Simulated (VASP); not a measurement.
# BW2 (I4/mcm) in VASP: notebook, part 2 of 2

VASP 6.6.1. The steps go on from the part before.

## 3. Single point, PBEsol

This run uses another cell than the first one, of 12.20 Å³/atom.

INCAR

```
SYSTEM = BW2
ALGO = Fast ; EDIFF = 1E-6
ENCUT = 520 ; GGA = PS
ISIF = 2 ; ISMEAR = 0
LASPH = .True. ; LCHARG = .False.
LREAL = .False. ; LWAVE = .False.
NBANDS = 40 ; NELM = 60
PREC = Accurate ; SIGMA = 0.1
```

KPOINTS

```
k-points
0
Gamma
  10 10 10
  0 0 0
```

POSCAR

```
BW2
1.0
   -2.7733393214      2.7733393214      2.3802041454
    2.7733393214     -2.7733393214      2.3802041454
    2.7733393214      2.7733393214     -2.3802041454
B W
2 4
Direct
    0.2500000000      0.2500000000      0.0000000000
    0.7500000000      0.7500000000      0.0000000000
    0.6699513976      0.1699513976      0.8399027952
    0.1699513976      0.3300486024      0.5000000000
    0.3300486024      0.8300486024      0.1600972048
    0.8300486024      0.6699513976      0.5000000000
```

Potentials or basis: VASP PAW PBE potentials, release 64 (B, W_sv).

Command:

```console
> cat potpaw_PBE.64/B/POTCAR potpaw_PBE.64/W_sv/POTCAR > POTCAR
> mpirun -np 1 vasp_std > vasp.out
```

OUTCAR:

```text
SYSTEM = BW2
   EDIFF = 1E-6
   ENCUT = 520
   GGA = PS
   ISIF = 2
   ISMEAR = 0
   LASPH = .True.
   LREAL = .False.
   NELM = 60
   PREC = Accurate

 ion  position               nearest neighbor table
   1  0.250  0.250  0.000-   5 2.38   3 2.38   4 2.38   4 2.38   6 2.38   6 2.38   5 2.38   3 2.38

   2  0.750  0.750  0.000-   5 2.38   3 2.38   6 2.38   6 2.38   4 2.38   4 2.38   3 2.38   5 2.38

   3  0.670  0.170  0.840-   1 2.38   2 2.38   1 2.38   2 2.38   5 2.67   5 2.69   5 2.69   6 2.91
                             4 2.91   4 2.91   6 2.91   6 3.04   4 3.04   4 3.04   6 3.04
   4  0.170  0.330  0.500-   2 2.38   1 2.38   1 2.38   2 2.38   6 2.67   6 2.69   6 2.69   3 2.91
                             5 2.91   5 2.91   3 2.91   3 3.04   5 3.04   3 3.04   5 3.04
   5  0.330  0.830  0.160-   1 2.38   2 2.38   1 2.38   2 2.38   3 2.67   3 2.69   3 2.69   6 2.91
                             4 2.91   6 2.91   4 2.91   4 3.04   6 3.04   6 3.04   4 3.04
   6  0.830  0.670  0.500-   1 2.38   2 2.38   2 2.38   1 2.38   4 2.67   4 2.69   4 2.69   5 2.91
                             3 2.91   3 2.91   5 2.91   5 3.04   3 3.04   3 3.04   5 3.04

  LATTYP: Found a body centered tetragonal cell.
 ALAT       =     5.5466786428
 C/A-ratio  =     0.8582448340

  Lattice vectors:

 A1 = (  -2.7733393214,   2.7733393214,   2.3802041454)
 A2 = (   2.7733393214,  -2.7733393214,   2.3802041454)
 A3 = (   2.7733393214,   2.7733393214,  -2.3802041454)

Analysis of symmetry for initial positions (statically):
=====================================================================
 Subroutine PRICEL returns:
 Original cell was already a primitive cell.

 Routine SETGRP: Setting up the symmetry group for a
 body centered tetragonal supercell.

 Subroutine GETGRP returns: Found 16 space group operations
 (whereof  8 operations were pure point group operations)
 out of a pool of 16 trial point group operations.

The static configuration has the point symmetry C_4h.
 The point group associated with its full space group is D_4h.

Analysis of symmetry for dynamics (positions and initial velocities):
[... 145 lines left out ...]
   GGA     = PS    functional components
   LHFCALC =     F    Hartree Fock is set to
   AEXX    =    0.0000 exact exchange contribution
   IVDW    =     0    specifies the selected vdW correction
   LEPSILON=     F    determine dielectric tensor
   LRPA    =     F    only Hartree local field effects (RPA)
 non-spin polarized calculation
 RMM-DIIS sequential band-by-band and
 Gauss-broadening in eV      SIGMA  =   0.10
  energy-cutoff  :      520.00
  volume of cell :       73.23
 maximum number of plane-waves:      2001
 NGX is ok and might be reduce to    36
   NGX = 17   NGY = 17   NGZ = 17

 number of electron      62.0000001 magnetization

 Free energy of the ion-electron system (eV)
  ---------------------------------------------------
  ext. energy  EPLUGINS =         0.00000000
  ---------------------------------------------------
  free energy    TOTEN  =       -71.09156908 eV

  energy without entropy =      -71.07353069  energy(sigma->0) =      -71.08254989

 E-fermi :  11.4149     XC(G=0): -13.7965

 val. band max:       11.4132487065   @ k =   0.5000   0.5000   0.5000
 cond. band min:      11.4198684207   @ k =  -0.2000   0.2000   0.1000
 fundamental gap:      0.0066197142
 Fermi energy:        11.4149352861

 k-point     1 :       0.0000    0.0000    0.0000
  band No.  band energies     occupation
      1     -62.7226      2.00000
      2     -62.6350      2.00000
      3     -62.5630      2.00000
      4     -62.5630      2.00000
      5     -27.3029      2.00000
      6     -27.2684      2.00000
[... 1021 lines left out ...]
     39      15.3138      0.00000
     40      15.9127      0.00000

 [... further k-points ...]

------------------------ aborting loop because EDIFF is reached ----------------------------------------

  FORCE on cell =-STRESS in cart. coord.  units (eV):
  Direction    XX          YY          ZZ          XY          YZ          ZX
  --------------------------------------------------------------------------------------
  -------------------------------------------------------------------------------------
  Total       -0.5861944     -0.5861944     -0.6226523      0.0000000      0.0000000      0.0000000
  in kB      -12.8254334    -12.8254334    -13.6230996      0.0000000      0.0000000      0.0000000
  external PRESSURE =     -13.0913221 kB  Pullay stress =       0.0000000 kB

 VOLUME and BASIS-vectors are now :
 -----------------------------------------------------------------------------
  energy-cutoff  :      520.00
  volume of cell :       73.23
      direct lattice vectors                 reciprocal lattice vectors
    -2.773339321  2.773339321  2.380204145     0.000000000  0.180288072  0.210066015
     2.773339321 -2.773339321  2.380204145     0.180288072  0.000000000  0.210066015
     2.773339321  2.773339321 -2.380204145     0.180288072  0.180288072  0.000000000

 POSITION                                       TOTAL-FORCE (eV/Angst)
 -----------------------------------------------------------------------------------
      0.00000      0.00000      1.19010         0.000000     -0.000000     -0.000000
      0.00000      0.00000      3.57031        -0.000000     -0.000000     -0.000000
      0.94267      3.71601      0.00000         0.002840      0.002840      0.000000
      1.83067      0.94267      0.00000        -0.002840      0.002840     -0.000000
      1.83067     -0.94267      2.38020        -0.002840     -0.002840     -0.000000
      0.94267      1.83067      2.38020         0.002840     -0.002840     -0.000000
 -----------------------------------------------------------------------------------
    total drift:                               -0.000000     -0.000000      0.000000

  FREE ENERGIE OF THE ION-ELECTRON SYSTEM (eV)
  ---------------------------------------------------
  free  energy   TOTEN  =       -71.0915690783 eV

  energy  without entropy=      -71.0735306937  energy(sigma->0) =      -71.08254989
```

It took 12 min on 1 thread of Oxide Virtual Turin-like, shared host; peak memory 0.32 GiB.

Results:

| Property | Result |
| --- | --- |
| Free energy | -71.0916 eV |
| Pressure | -1.3 GPa |
| Largest force | 0.004 eV/Å |
| Band gap on the k mesh | zero (bands 31 and 32 overlap by 0.92 eV) |

Forces in eV/Å, atoms in the order of the input:
```
B    0.000  0.000  0.000
B    0.000  0.000  0.000
W    0.003  0.003  0.000
W   -0.003  0.003  0.000
W   -0.003 -0.003  0.000
W    0.003 -0.003  0.000
```

Stress tensor (GPa, compression positive):
```
-1.28  0.00  0.00
 0.00 -1.28  0.00
 0.00  0.00 -1.36
```

Caveat: the PAW data sets were made with another functional, which shifts forces and pressure a little; spin-orbit coupling is left out, which moves the levels of the heavy elements.

## 4. Relaxation of cell and atoms, PBEsol, target pressure 40 GPa, at which the enthalpy is minimised

This run uses another cell than the first one, of 11.02 Å³/atom.

INCAR

```
  PREC = Accurate
  ENCUT = 600
  EDIFF = 1E-6
  ISMEAR = 0
  SIGMA = 0.1
  LREAL = False
  LASPH = True
  NELM = 60
  ALGO = Fast
  ISIF = 3
  LWAVE = False
  LCHARG = False
  GGA = PS
  IBRION = 2
  NSW = 70
  EDIFFG = -0.008
  PSTRESS = 400.0
```

KPOINTS

```
regular mesh
0
Gamma
  10 10 10
```

POSCAR

```
BW2
1.0
   -2.6804578879      2.6804578879      2.3008660010
    2.6804578879     -2.6804578879      2.3008660010
    2.6804578879      2.6804578879     -2.3008660010
B W
2 4
Direct
    0.2500000000      0.2500000000      0.0000000000
    0.7500000000      0.7500000000      0.0000000000
    0.6695930105      0.1695930105      0.8391860209
    0.1695930105      0.3304069895      0.5000000000
    0.3304069895      0.8304069895      0.1608139791
    0.8304069895      0.6695930105      0.5000000000
```

Command:

```console
> cat potpaw_PBE.64/B/POTCAR potpaw_PBE.64/W_sv/POTCAR > POTCAR
> mpirun -np 1 vasp_std > vasp.out
```

It took 29 min on 1 thread of Oxide Virtual Turin-like, shared host; peak memory 0.35 GiB.

Results (log left out):

* Free energy: -70.3376 eV
* Relaxed volume: 11.07 Å³/atom
* Relaxed cell: a = 4.441 Å, b = 4.441 Å, c = 4.441 Å, α = 105.63°, β = 105.63°, γ = 117.46°
* Space group after relaxing (to 0.1 Å): I4/mcm (No. 140)
* Energy change on relaxing (the run minimises the enthalpy): -12.2 meV/atom
* Ionic steps: 5
* Pressure after relaxing: 40.0 GPa
* Band gap on the k mesh: zero (bands 31 and 32 overlap by 1.19 eV)

The path:
| step | energy change (eV) | largest force (eV/Å) | pressure (GPa) | volume (Å³) |
| --- | --- | --- | --- | --- |
| 1 | 0.0000 | 0.0716 | 42.21 | 66.13 |
| 2 | -0.3349 | 0.0919 | 31.28 | 67.59 |
| 3 | -0.0759 | 0.0360 | 39.94 | 66.42 |
| 4 | -0.0718 | 0.0198 | 40.01 | 66.40 |
| 5 | -0.0733 | 0.0009 | 39.98 | 66.41 |

Final structure:
```cif
data_structure
_symmetry_space_group_name_H-M 'P 1'
_symmetry_Int_Tables_number 1
_cell_length_a 4.4406
_cell_length_b 4.4406
_cell_length_c 4.4406
_cell_angle_alpha 105.630
_cell_angle_beta 105.630
_cell_angle_gamma 117.461
_cell_volume 66.41
loop_
_atom_site_label
_atom_site_type_symbol
_atom_site_fract_x
_atom_site_fract_y
_atom_site_fract_z
_atom_site_occupancy
B1 B 0.25000 0.25000 0.00000 1
B2 B 0.75000 0.75000 0.00000 1
W1 W 0.66937 0.16937 0.83874 1
W2 W 0.16937 0.33063 0.50000 1
W3 W 0.33063 0.83063 0.16126 1
W4 W 0.83063 0.66937 0.50000 1
```

Levels at points of the mesh, in eV from the Fermi level:
| k point | band 28 | band 29 | band 30 | band 31 | band 32 | band 33 | band 34 | band 35 |
| --- | --- | --- | --- | --- | --- | --- | --- | --- |
| (0.00, 0.00, 0.00) | -2.90 | -1.77 | -1.32 | 0.01 | 0.89 | 0.89 | 1.63 | 2.75 |
| (0.50, 0.00, 0.00) | -3.26 | -1.69 | -1.69 | 0.29 | 0.29 | 2.19 | 2.19 | 2.90 |
| (0.50, 0.50, 0.00) | -2.35 | -1.52 | -0.68 | -0.52 | 0.38 | 0.51 | 0.75 | 3.22 |
| (0.50, 0.50, 0.50) | -2.14 | -2.14 | -1.99 | -1.29 | -0.07 | -0.07 | 0.19 | 1.50 |

Caveat: the cell is relaxed towards a set pressure, so the run minimises the enthalpy, not the energy; the PAW data sets were made with another functional, which shifts forces and pressure a little; spin-orbit coupling is left out, which moves the levels of the heavy elements. Zero-point motion and thermal expansion aren't in these numbers.

## 5. Single point, PBEsol (equal strain along all axes, cell held: -2.0 %, then relaxed in part)

INCAR

```
SYSTEM = BW2
PREC     = Accurate       ! precision mode
ENCUT    = 520            ! plane-wave cutoff, eV
EDIFF    = 1E-6           ! SCF threshold, eV
ISMEAR   = 0              ! smearing method
SIGMA    = 0.1            ! smearing width, eV
LREAL    = .False.        ! projectors in reciprocal space
LASPH    = .True.         ! aspherical terms in the spheres
NELM     = 60             ! most SCF steps
ALGO     = Fast           ! electronic algorithm
ISIF     = 2              ! what is computed and relaxed
LWAVE    = .False.        ! write WAVECAR
LCHARG   = .True.         ! write CHGCAR
GGA      = PS             ! functional
LELF     = .True.         ! ELF
LVHAR    = .True.       
NBANDS   = 74             ! bands
```

KPOINTS

```
regular mesh
0
Gamma
  6 6 8
  0 0 0
```

POSCAR

```
BW2
1.0
    5.4255201426      0.0000000000      0.0000000000
    0.0000000000      5.4255201426      0.0000000000
    0.0000000000      0.0000000000      4.6556825214
B W
4 8
Direct
    0.0000000000      0.0000000000      0.2500000000
    0.0000000000      0.0000000000      0.7500000000
    0.5000000000      0.5000000000      0.7500000000
    0.5000000000      0.5000000000      0.2500000000
    0.1695578618      0.6695578618      0.0000000000
    0.3304421382      0.1695578618      0.0000000000
    0.3304421382      0.8304421382      0.5000000000
    0.1695578618      0.3304421382      0.5000000000
    0.6695578618      0.1695578618      0.5000000000
    0.8304421382      0.6695578618      0.5000000000
    0.8304421382      0.3304421382      0.0000000000
    0.6695578618      0.8304421382      0.0000000000
```

Command:

```console
> cat potpaw_PBE.64/B/POTCAR potpaw_PBE.64/W_sv/POTCAR > POTCAR
> mpirun -np 1 vasp_std > vasp.out
```

Run time: 19 min. Hardware: 1 thread of Oxide Virtual Turin-like, shared host; peak memory 0.43 GiB.

Results (log left out):

* Free energy: -141.5149 eV
* Pressure: 25.1 GPa
* Largest force: 0.003 eV/Å
* Band gap on the k mesh: zero (bands 62 and 63 overlap by 1.02 eV)

Forces in eV/Å, atoms in the order of the input:
```
B    0.000  0.000  0.000
B    0.000  0.000  0.000
B    0.000  0.000  0.000
B    0.000  0.000  0.000
W    0.002  0.002  0.000
W   -0.002  0.002  0.000
W   -0.002 -0.002  0.000
W    0.002 -0.002  0.000
W    0.002  0.002  0.000
W   -0.002  0.002  0.000
W   -0.002 -0.002  0.000
W    0.002 -0.002  0.000
```

Stress tensor (GPa, compression positive):
```
24.81  0.00  0.00
 0.00 24.81  0.00
 0.00  0.00 25.59
```

Levels at points of the mesh, in eV from the Fermi level:
| k point | band 58 | band 59 | band 60 | band 61 | band 62 | band 63 | band 64 | band 65 | band 66 | band 67 |
| --- | --- | --- | --- | --- | --- | --- | --- | --- | --- | --- |
| (0.00, 0.00, 0.00) | -1.97 | -1.72 | -1.28 | -1.24 | -0.05 | -0.05 | 0.00 | 0.19 | 0.85 | 0.85 |
| (0.50, 0.00, 0.00) | -1.21 | -0.98 | -0.98 | -0.41 | -0.41 | 0.09 | 0.09 | 0.19 | 0.19 | 1.67 |
| (0.50, 0.50, 0.00) | -1.45 | -0.66 | -0.66 | -0.53 | -0.53 | 0.35 | 0.35 | 0.45 | 0.45 | 0.71 |
| (0.00, 0.00, 0.50) | -2.12 | -1.67 | -1.67 | -0.18 | -0.18 | -0.18 | -0.18 | -0.01 | -0.01 | 0.58 |
| (0.50, 0.00, 0.50) | -1.72 | -1.72 | -1.72 | 0.28 | 0.28 | 0.28 | 0.28 | 2.10 | 2.10 | 2.10 |
| (0.50, 0.50, 0.50) | -2.17 | -2.17 | -2.17 | 0.08 | 0.08 | 0.08 | 0.08 | 1.57 | 1.57 | 1.57 |

Caveat: the cell differs from its parent crystal (equal strain along all axes, cell held: -2.0 %, then relaxed in part); the cell stands under pressure; the PAW data sets were made with another functional, which shifts forces and pressure a little; spin-orbit coupling is left out, which moves the levels of the heavy elements.

## 6. Overview

| task | cell | k mesh | cutoff (eV) | gap on the mesh (eV) | pressure (GPa) |
| --- | --- | --- | --- | --- | --- |
| relaxation of cell and atoms | relaxed to -2 GPa from a = 4.608 Å, angles 105.6, 105.6, 117.5°, 6 atoms, atomic positions A | 10 × 10 × 10 | 600 | none | -2.0 |
| single point | a = 4.588 Å, angles 105.6, 105.6, 117.5°, 6 atoms, atomic positions A | 10 × 10 × 10 | 520 | none | -1.3 |
| relaxation of cell and atoms | relaxed to 40 GPa from a = 4.434 Å, angles 105.6, 105.6, 117.5°, 6 atoms, atomic positions B | 10 × 10 × 10 | 600 | none | 40.0 |
| single point | a = 5.426, b = 5.426, c = 4.656 Å, 12 atoms, atomic positions C | 6 × 6 × 8 | 520 | none | 25.1 |

Alike in all rows: level PBEsol; potentials or basis VASP PAW PBE potentials, release 64 (B, W_sv); no spin polarisation; smearing gaussian 0.1 eV.

Caveats: the PAW data sets were made with another functional, which shifts forces and pressure a little; spin-orbit coupling is left out, which moves the levels of the heavy elements; the cell is relaxed towards a set pressure, so the run minimises the enthalpy, not the energy (at least some runs); the cell stands under pressure (at least some runs).

Total energies depend on the potentials used, so only differences within one code and one set of settings carry meaning.
